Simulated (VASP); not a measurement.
# YTiGe (I4/mmm) in VASP: single point with r2SCAN

Aim: the single point of YTiGe with r2SCAN.

Everything below comes from runs of VASP 6.6.1. Logs are shortened: lines on timing, memory, paths and dates and some standing lists are left out, and cuts for length are marked.

## 1. The cell of the first run

Symmetry: I4/mmm, No. 139, tetragonal system. The conventional cell has a = 4.049 Å, b = 4.049 Å, c = 15.258 Å, α = 90.00°, β = 90.00°, γ = 90.00°. Y (site symmetry 4mm) has 5 Ge at 2.90 to 3.01 Å and 4 Ti at 3.25 Å and 8 Y at 3.82 to 4.05 Å within 4.1 Å. Within 3.8 Å of Ti (site symmetry mmm) lie 4 Ti at 2.86 Å and 4 Ge at 2.90 Å and 4 Y at 3.25 Å. Ge (site symmetry 4mm) has 4 Ti at 2.90 Å and 5 Y at 2.90 to 3.01 Å within 3.8 Å.

## 2. Single point, r2SCAN

POSCAR

```
YTiGe
1.0
   -2.0245000000      2.0245000000      7.6290000000
    2.0245000000     -2.0245000000      7.6290000000
    2.0245000000      2.0245000000     -7.6290000000
Y Ti Ge
2 2 2
Direct
    0.3330000000      0.3330000000      0.0000000000
    0.6670000000      0.6670000000      0.0000000000
    0.5000000000      0.0000000000      0.5000000000
    0.0000000000      0.5000000000      0.5000000000
    0.1360000000      0.1360000000      0.0000000000
    0.8640000000      0.8640000000      0.0000000000
```

INCAR.step1

```
ALGO     = Normal         # electronic algorithm
EDIFF    = 1E-4           # SCF threshold, eV
ENCUT    = 520            # plane-wave cutoff, eV
GGA      = PE             # functional
ISMEAR   = 0              # smearing method
LASPH    = True           # aspherical terms in the spheres
LCHARG   = False          # write CHGCAR
LREAL    = False          # projectors in reciprocal space
LWAVE    = True           # write WAVECAR
NBANDS   = 46             # bands
NELM     = 80             # most SCF steps
PREC     = Accurate       # precision mode
SIGMA    = 0.1            # smearing width, eV
```

INCAR.step2

```
ALGO     = Normal         # electronic algorithm
EDIFF    = 1E-7           # SCF threshold, eV
ENCUT    = 520            # plane-wave cutoff, eV
ISIF     = 2              # what is computed and relaxed
ISMEAR   = 0              # smearing method
ISTART   = 1            
LASPH    = True           # aspherical terms in the spheres
LCHARG   = False          # write CHGCAR
LMIXTAU  = True         
LREAL    = False          # projectors in reciprocal space
LWAVE    = False          # write WAVECAR
METAGGA  = R2SCAN         # meta-GGA
NBANDS   = 46             # bands
NELM     = 80             # most SCF steps
PREC     = Accurate       # precision mode
SIGMA    = 0.1            # smearing width, eV
```

KPOINTS

```
k-points
0
Gamma
  6 6 6
```

Potentials or basis: VASP PAW PBE potentials, release 64 (Y_sv, Ti_sv, Ge_d).

Launch:

```console
cat potpaw_PBE.64/Y_sv/POTCAR potpaw_PBE.64/Ti_sv/POTCAR potpaw_PBE.64/Ge_d/POTCAR > POTCAR
cp INCAR.step1 INCAR
mpirun -np 1 vasp_std > vasp.out
cp INCAR.step2 INCAR
mpirun -np 1 vasp_std > vasp.out
```

OUTCAR:

```text
EDIFF = 1E-7
   ENCUT = 520
   ISIF = 2
   ISMEAR = 0
   ISTART = 1
   LASPH = True
   LREAL = False
   METAGGA = R2SCAN
   NELM = 80
   PREC = Accurate

 ion  position               nearest neighbor table
   1  0.333  0.333  0.000-   6 2.90   6 2.90   6 2.90   6 2.90   5 3.01   3 3.25   3 3.25   4 3.25
                             4 3.25   2 3.82   2 3.82   2 3.82   2 3.82
   2  0.667  0.667  0.000-   5 2.90   5 2.90   5 2.90   5 2.90   6 3.01   3 3.25   3 3.25   4 3.25
                             4 3.25   1 3.82   1 3.82   1 3.82   1 3.82
   3  0.500  0.000  0.500-   4 2.86   4 2.86   4 2.86   4 2.86   6 2.90   5 2.90   6 2.90   5 2.90
                             1 3.25   2 3.25   1 3.25   2 3.25
   4  0.000  0.500  0.500-   3 2.86   3 2.86   3 2.86   3 2.86   5 2.90   6 2.90   6 2.90   5 2.90
                             2 3.25   1 3.25   1 3.25   2 3.25
   5  0.136  0.136  0.000-   4 2.90   3 2.90   3 2.90   4 2.90   2 2.90   2 2.90   2 2.90   2 2.90
                             1 3.01
   6  0.864  0.864  0.000-   3 2.90   4 2.90   3 2.90   4 2.90   1 2.90   1 2.90   1 2.90   1 2.90
                             2 3.01

  LATTYP: Found a body centered tetragonal cell.
 ALAT       =     4.0490000000
 C/A-ratio  =     3.7683378612

  Lattice vectors:

 A1 = (  -2.0245000000,   2.0245000000,   7.6290000000)
 A2 = (   2.0245000000,  -2.0245000000,   7.6290000000)
 A3 = (   2.0245000000,   2.0245000000,  -7.6290000000)

Analysis of symmetry for initial positions (statically):
=====================================================================
 Subroutine PRICEL returns:
 Original cell was already a primitive cell.

 Routine SETGRP: Setting up the symmetry group for a
 body centered tetragonal supercell.

 Subroutine GETGRP returns: Found 16 space group operations
 (whereof 16 operations were pure point group operations)
 out of a pool of 16 trial point group operations.

The static configuration has the point symmetry D_4h.

Analysis of symmetry for dynamics (positions and initial velocities):
=====================================================================
 Subroutine PRICEL returns:
 Original cell was already a primitive cell.

 Routine SETGRP: Setting up the symmetry group for a
 body centered tetragonal supercell.

 Subroutine GETGRP returns: Found 16 space group operations
 (whereof 16 operations were pure point group operations)
 out of a pool of 16 trial point group operations.

The dynamic configuration has the point symmetry D_4h.

 Subroutine INISYM returns: Found 16 space group operations
 (whereof 16 operations are pure point group operations),
 and found     1 'primitive' translations

----------------------------------------------------------------------------------------

                                     Primitive cell

  volume of cell :     125.0729

  direct lattice vectors                    reciprocal lattice vectors
    -2.024500000  2.024500000  7.629000000     0.000000000  0.246974562  0.065539389
     2.024500000 -2.024500000  7.629000000     0.246974562  0.000000000  0.065539389
     2.024500000  2.024500000 -7.629000000     0.246974562  0.246974562  0.000000000

  length of vectors
     8.148548429  8.148548429  8.148548429     0.255522691  0.255522691  0.349274775

  position of ions in fractional coordinates (direct lattice)
     0.333000000  0.333000000  0.000000000
     0.667000000  0.667000000  0.000000000
     0.500000000  0.000000000  0.500000000
     0.000000000  0.500000000  0.500000000
     0.136000000  0.136000000  0.000000000
     0.864000000  0.864000000  0.000000000

  ion indices of the primitive-cell ions
   primitive index   ion index
                 1           1
                 2           2
                 3           3
                 4           4
                 5           5
                 6           6

----------------------------------------------------------------------------------------

 KPOINTS: k-points

Automatic generation of k-mesh.
 Grid dimensions read from file:
 generate k-points for:    6    6    6

 Generating k-lattice:

  Cartesian coordinates                     Fractional coordinates (reciprocal lattice)
     0.000000000  0.041162427  0.010923232     0.166666667  0.000000000  0.000000000
     0.041162427  0.000000000  0.010923232     0.000000000  0.166666667  0.000000000
     0.041162427  0.041162427  0.000000000     0.000000000  0.000000000  0.166666667

  Length of vectors
     0.042587115  0.042587115  0.058212462

  Shift w.r.t. Gamma in fractional coordinates (k-lattice)
     0.000000000  0.000000000  0.000000000

 Subroutine IBZKPT returns following result:
 ===========================================

 Found     30 irreducible k-points:

 Following reciprocal coordinates:
            Coordinates               Weight
  0.000000  0.000000  0.000000      1.000000
  0.166667 -0.000000  0.000000      8.000000
  0.333333  0.000000 -0.000000      8.000000
  0.500000 -0.000000  0.000000      4.000000
  0.166667  0.166667  0.000000      8.000000
  0.333333  0.166667  0.000000     16.000000
[... 16 lines left out ...]
 -0.333333 -0.333333  0.166667      8.000000
 -0.166667 -0.333333  0.166667      8.000000
 [... further k-points ...]
   k-points           NKPTS =     30   k-points in BZ     NKDIM =     30   number of bands    NBANDS=     46
   number of dos      NEDOS =    301   number of ions     NIONS =      6
   total plane-waves  NPLWV = 262144
   dimension x,y,z NGX =    64 NGY =   64 NGZ =   64
   dimension x,y,z NGXF=   128 NGYF=  128 NGZF=  128
   ions per type =               2   2   2
   NGX,Y,Z   is equivalent  to a cutoff of  13.06, 13.06, 13.06 a.u.
   NGXF,Y,Z  is equivalent  to a cutoff of  26.11, 26.11, 26.11 a.u.
 SYSTEM =  unknown system
   PREC   = accura    normal or accurate (medium, high low for compatibility)
   ISTART =      1    job   : 0-new  1-cont  2-samecut
   ICHARG =      0    charge: 1-file 2-atom 10-const
   ISPIN  =      1    spin polarized calculation?
   LNONCOLLINEAR =      F non collinear calculations
   LSORBIT =      F    spin-orbit coupling
   LASPH  =      T    aspherical Exc in radial PAW
   ENCUT  =  520.0 eV  38.22 Ry    6.18 a.u.  15.15 15.15 15.15*2*pi/ulx,y,z
   NELM   =     80;   NELMIN=  2; NELMDL=  0     # of ELM steps
   EDIFF  = 0.1E-06   stopping-criterion for ELM
   LREAL  =      F    real-space projection
   EDIFFG = 0.1E-05   stopping-criterion for IOM
   NSW    =      0    number of steps for IOM
   IBRION =     -1    ionic relax: 0-MD 1-quasi-New 2-CG
   NFREE  =      0    steps in history (QN), initial steepest desc. (CG)
   ISIF   =      2    stress and relaxation
   ISYM   =      2    0-nonsym 1-usesym 2-fastsym
   POTIM  = 0.5000    time-step for ionic-motion
   TEBEG  =    0.0;   TEEND  =   0.0 temperature during run
   PSTRESS=    0.0 pullay stress
   NELECT =      74.0000    total number of electrons
   NUPDOWN=      -1.0000    fix difference up-down
   EMIN   =  10.00;   EMAX   =-10.00  energy-range for DOS
   EFERMI =   0.00;   METHOD = LEGACY
   ISMEAR =     0;   SIGMA  =   0.10  broadening in eV -4-tet -1-fermi 0-gaus
   EFERMI_NEDOS =   21; number of points for ismear=-14 and -15
   IALGO  =     38    algorithm
   IMIX   =      4    mixing-type and parameters
     AMIX     =   0.40;   BMIX     =  1.00
     AMIX_MAG =   1.60;   BMIX_MAG =  1.00
  volume/ion in A,a.u.               =      20.85       140.67
  Fermi-wavevector in a.u.,A,eV,Ry     =   1.374351  2.597147 25.699240  1.888841
  Thomas-Fermi vector in A             =   2.499785
   LORBIT       =      0    0 simple, 1 ext, 2 COOP (PROOUT), +10 PAW based schemes
   METAGGA = R2SCAN    functional components
   LHFCALC =     F    Hartree Fock is set to
   AEXX    =    0.0000 exact exchange contribution
   IVDW    =     0    specifies the selected vdW correction
   LEPSILON=     F    determine dielectric tensor
   LRPA    =     F    only Hartree local field effects (RPA)
 non-spin polarized calculation
 Gauss-broadening in eV      SIGMA  =   0.10
  energy-cutoff  :      520.00
  volume of cell :      125.07
 maximum number of plane-waves:      3404
 NGX is ok and might be reduce to    64
   NGX = 31   NGY = 31   NGZ = 31

 number of electron      73.9999999 magnetization

 Free energy of the ion-electron system (eV)
  ---------------------------------------------------
  ext. energy  EPLUGINS =         0.00000000
  ---------------------------------------------------
  free energy    TOTEN  =       -98.37742912 eV

  energy without entropy =      -98.33407454  energy(sigma->0) =      -98.35575183

 E-fermi :   5.9036     XC(G=0): -11.7163

 val. band max:        5.8936093530   @ k =   0.3333   0.0000  -0.0000
 cond. band min:       5.9053128824   @ k =  -0.1667  -0.1667   0.1667
 fundamental gap:      0.0117035294
 Fermi energy:         5.9036221045

 k-point     1 :       0.0000    0.0000    0.0000
  band No.  band energies     occupation
      1     -53.2713      2.00000
      2     -53.1708      2.00000
      3     -37.7736      2.00000
      4     -37.7520      2.00000
      5     -28.5998      2.00000
      6     -28.5998      2.00000
[... 38 lines left out ...]
     45       8.8633      0.00000
     46       9.2432      0.00000

 k-point     2 :       0.1667   -0.0000    0.0000
  band No.  band energies     occupation
      1     -53.2645      2.00000
      2     -53.1774      2.00000
      3     -37.7707      2.00000
      4     -37.7520      2.00000
      5     -28.5805      2.00000
      6     -28.5774      2.00000
[... 38 lines left out ...]
     45       8.8496      0.00000
     46       9.0416      0.00000

 k-point     3 :       0.3333    0.0000   -0.0000
  band No.  band energies     occupation
      1     -53.2459      2.00000
      2     -53.1957      2.00000
      3     -37.7638      2.00000
      4     -37.7529      2.00000
      5     -28.5342      2.00000
      6     -28.5292      2.00000
[... 1018 lines left out ...]
     45       8.8097      0.00000
     46       9.1160      0.00000

 k-point    24 :      -0.1667   -0.3333    0.1667
  band No.  band energies     occupation
      1     -53.2645      2.00000
      2     -53.1774      2.00000
      3     -37.7708      2.00000
      4     -37.7519      2.00000
      5     -28.5805      2.00000
      6     -28.5774      2.00000
[... 38 lines left out ...]
     45       8.7080      0.00000
     46       9.0183      0.00000

 [... further k-points ...]

------------------------ aborting loop because EDIFF is reached ----------------------------------------

  FORCE on cell =-STRESS in cart. coord.  units (eV):
  Direction    XX          YY          ZZ          XY          YZ          ZX
  --------------------------------------------------------------------------------------
  -------------------------------------------------------------------------------------
  Total        1.4046356      1.4046356      0.4350163      0.0000000     -0.0000000      0.0000000
  in kB       17.9933113     17.9933113      5.5725370      0.0000000     -0.0000000      0.0000000
  external PRESSURE =      13.8530532 kB  Pullay stress =       0.0000000 kB

 VOLUME and BASIS-vectors are now :
 -----------------------------------------------------------------------------
  energy-cutoff  :      520.00
  volume of cell :      125.07
      direct lattice vectors                 reciprocal lattice vectors
    -2.024500000  2.024500000  7.629000000     0.000000000  0.246974562  0.065539389
     2.024500000 -2.024500000  7.629000000     0.246974562  0.000000000  0.065539389
     2.024500000  2.024500000 -7.629000000     0.246974562  0.246974562  0.000000000

 POSITION                                       TOTAL-FORCE (eV/Angst)
 -----------------------------------------------------------------------------------
      0.00000      0.00000      5.08091         0.000000      0.000000     -0.586849
      0.00000      0.00000     10.17709         0.000000      0.000000      0.586849
      0.00000      2.02450      0.00000        -0.000000     -0.000000      0.000000
      2.02450      0.00000      0.00000        -0.000000     -0.000000      0.000000
      0.00000      0.00000      2.07509        -0.000000     -0.000000     -1.327131
      0.00000      0.00000     13.18291        -0.000000     -0.000000      1.327131
 -----------------------------------------------------------------------------------
    total drift:                                0.000000      0.000000     -0.000000

  FREE ENERGIE OF THE ION-ELECTRON SYSTEM (eV)
  ---------------------------------------------------
  free  energy   TOTEN  =       -98.3774291167 eV

  energy  without entropy=      -98.3340745422  energy(sigma->0) =      -98.35575183
```

Wall time 52 min (1 thread of Intel Xeon 8259CL, shared host); peak memory 0.79 GiB.

Results:

```yaml
Free_energy: -98.3774 eV
Pressure: 1.4 GPa
Largest_force: 1.327 eV/Å
Band_gap_on_the_k_mesh: zero (bands 37 and 38 overlap by 0.72 eV)
```

Forces on the atoms (eV/Å):
```
Y    0.000  0.000 -0.587
Y    0.000  0.000  0.587
Ti   0.000  0.000  0.000
Ti   0.000  0.000  0.000
Ge   0.000  0.000 -1.327
Ge   0.000  0.000  1.327
```

Stress tensor (GPa, compression positive):
```
1.80 0.00 0.00
0.00 1.80 0.00
0.00 0.00 0.56
```

Levels at points of the mesh, in eV from the Fermi level:
| k point | band 33 | band 34 | band 35 | band 36 | band 37 | band 38 | band 39 | band 40 | band 41 | band 42 |
| --- | --- | --- | --- | --- | --- | --- | --- | --- | --- | --- |
| (0.00, 0.00, 0.00) | -1.38 | -0.80 | -0.38 | -0.23 | -0.19 | -0.06 | -0.06 | 1.22 | 1.22 | 2.71 |
| (0.50, 0.00, 0.00) | -1.77 | -1.56 | -1.44 | -0.02 | 0.14 | 0.40 | 0.55 | 1.15 | 1.58 | 1.69 |
| (0.50, 0.50, 0.00) | -2.03 | -1.92 | -0.97 | -0.76 | -0.21 | -0.11 | 0.07 | 0.20 | 1.85 | 1.97 |
| (0.50, 0.50, 0.50) | -1.50 | -0.94 | -0.80 | 0.08 | 0.19 | 0.19 | 0.84 | 1.87 | 1.87 | 1.96 |

Caveat: the PAW data sets were made with another functional, which shifts forces and pressure a little.
